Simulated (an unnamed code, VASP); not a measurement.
NaAg2: VASP beside the unnamed code

```
Na Ag
1.0
     0.00000    3.96150    3.96150
     3.96150    0.00000    3.96150
     3.96150    3.96150    0.00000
Na Ag
2 4
Direct
  0.50000 0.50000 0.50000
  0.75000 0.75000 0.75000
  0.12500 0.12500 0.12500
  0.62500 0.12500 0.12500
  0.12500 0.12500 0.62500
  0.12500 0.62500 0.12500
```

Alike in both runs: task single point; functional PBE; k mesh 6 × 6 × 6; occupations fermi-dirac, width 0.08 eV; no spin polarisation.

|  | VASP | unnamed code |
| --- | --- | --- |
| version | VASP 6.6.1 | unnamed code |
| potentials or method | VASP PAW PBE potentials, release 64 (Na_pv, Ag), cutoff 520 eV | all-electron LAPW, scalar-relativistic |

|  | VASP | unnamed code | unnamed code less VASP |
| --- | --- | --- | --- |
| pressure (GPa) | 1.7 | 1.8 | +0.09 |

The unnamed code ran all-electron here, so the differences hold the error of VASP's frozen core and of both bases.
